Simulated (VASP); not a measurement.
Write the native input for VASP 6.6.1 that does the following.

| Property | Result |
| --- | --- |
| Task | electric field gradients |
| Functional | PBEsol |
| Potentials or basis | VASP PAW PBE potentials, release 64 (La, Pb_d) |
| Cutoff | 520 eV |
| k mesh | 7 × 7 × 7 |
| Occupations | fermi-dirac, width 0.05 eV |
| Spin | no spin polarisation |
| Dipole correction | no |
| Further INCAR settings | ALGO = Normal; EDIFF = 1e-08; NBANDS = 34 |

The structure of LaPb3 lies in POSCAR:

```
LaPb3
1.0
    4.9222991231      0.0000000000      0.0000000000
    0.0000000000      4.9222991231      0.0000000000
    0.0000000000      0.0000000000      4.9222991231
La Pb
1 3
Direct
    0.0000000000      0.0000000000      0.0000000000
    0.0000000000      0.5000000000      0.5000000000
    0.5000000000      0.0000000000      0.5000000000
    0.5000000000      0.5000000000      0.0000000000
```

One way to write it, as run:

INCAR

```
PREC = Accurate
ENCUT = 520
EDIFF = 1E-8
ISMEAR = -1
SIGMA = 0.05
LREAL = False
LASPH = True
NELM = 60
ALGO = Normal
ISIF = 2
LWAVE = False
LCHARG = False
GGA = PS
LEFG = True
NBANDS = 34
```

KPOINTS

```
regular mesh
0
Gamma
  7 7 7
```

Potentials or basis: VASP PAW PBE potentials, release 64 (La, Pb_d).

Run with:

```bash
$ cat potpaw_PBE.64/La/POTCAR potpaw_PBE.64/Pb_d/POTCAR > POTCAR
$ mpirun -np 1 vasp_std > vasp.out
```

It gave:

| Quantity | Value |
| --- | --- |
| Pressure | -1.4 GPa |
| Band gap on the k mesh | zero (an odd number of electrons rules out a gap without spin polarisation) |
| Largest electric field gradient by atom | La +0.0; Pb +339.9 V/Å² |

Caveat: without QUAD_EFG the Cq values of the log hold for a quadrupole moment of 1 mb, not for the nuclei; the PAW data sets were made with another functional, which shifts forces and pressure a little; spin-orbit coupling is left out, which moves the levels of the heavy elements.

Run time: 110 s on 1 thread of Intel(R) Xeon(R) Platinum 8488C (Sapphire Rapids), with other jobs on the host, peak memory 0.28 GiB.
